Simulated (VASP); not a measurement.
## KPbO3: single point with PBEsol

KPbO3:

```
CELL_PARAMETERS angstrom
4.36078 0.00000 0.00000
0.00000 4.36078 0.00000
0.00000 0.00000 4.36078
ATOMIC_POSITIONS crystal
Pb 0.50275 0.49558 0.50778
K 0.00069 0.99510 0.99315
O 0.99970 0.49113 0.49987
O 0.50336 0.99165 0.50087
O 0.51337 0.49491 0.99606
```

The cell comes from a database or a generator and needn't be the stable form of this composition.

The cell isn't the ideal one: atoms moved at random, drawn with an rms of 0.05 Å.

```
Program                : VASP 6.6.1
Task                   : single point
Functional             : PBEsol
Potentials or basis    : VASP PAW PBE potentials, release 64 (Pb_d, K_sv, O)
Cutoff                 : 520 eV
k mesh                 : 6 × 6 × 6
Occupations            : fermi-dirac, width 0.05 eV
Spin                   : no spin polarisation
Ladder                 : free
Further INCAR settings : ALGO = Normal; EDIFF = 1e-07; NBANDS = 28
```

The pressure is -3.9 GPa, the largest force is 0.685 eV/Å and the band gap on the k mesh is none (metal or under the smearing width).

Forces in eV/Å, atoms in the order of the input:
```
Pb  -0.174 -0.187 -0.635
K    0.002  0.001  0.072
O    0.215 -0.007 -0.021
O   -0.016  0.205 -0.022
O   -0.028 -0.012  0.606
```

Stress tensor (GPa, compression positive):
```
-4.05 -0.01  0.03
-0.01 -4.02 -0.02
 0.03 -0.02 -3.70
```

Levels at points of the mesh, in eV from the Fermi level:
```csv
k point,band 18,band 19,band 20,band 21,band 22,band 23,band 24,band 25
"(0.00, 0.00, 0.00)",-0.49,-0.49,-0.48,-0.48,-0.48,6.62,8.17,8.17
"(0.50, 0.00, 0.00)",-0.57,-0.57,-0.55,-0.54,2.99,7.49,9.22,9.71
"(0.00, 0.50, 0.00)",-0.57,-0.56,-0.55,-0.55,2.99,7.49,9.22,9.61
"(0.00, 0.00, 0.50)",-0.57,-0.57,-0.55,-0.54,2.97,7.49,9.22,9.68
"(0.50, 0.50, 0.00)",-0.66,-0.66,-0.06,0.21,4.73,7.75,7.75,9.54
"(0.00, 0.50, 0.50)",-0.67,-0.66,-0.06,0.20,4.72,7.76,7.76,9.54
"(0.50, 0.00, 0.50)",-0.67,-0.67,-0.06,0.20,4.71,7.75,7.78,9.55
"(0.50, 0.50, 0.50)",-0.05,0.22,0.22,0.23,6.10,6.42,6.42,6.54
```

Run time: 2.2 min on 2 MPI ranks on AMD EPYC 7R43 64-Core Processor (Zen 3), with other jobs on the host, peak memory 0.32 GiB a rank.

Caveat: the PAW data sets were made with another functional, which shifts forces and pressure a little; an odd number of electrons without spin polarisation forces a metal; a magnetic or distorted state may lie lower. The run has no spin-orbit coupling, so splittings on Pb are missing.
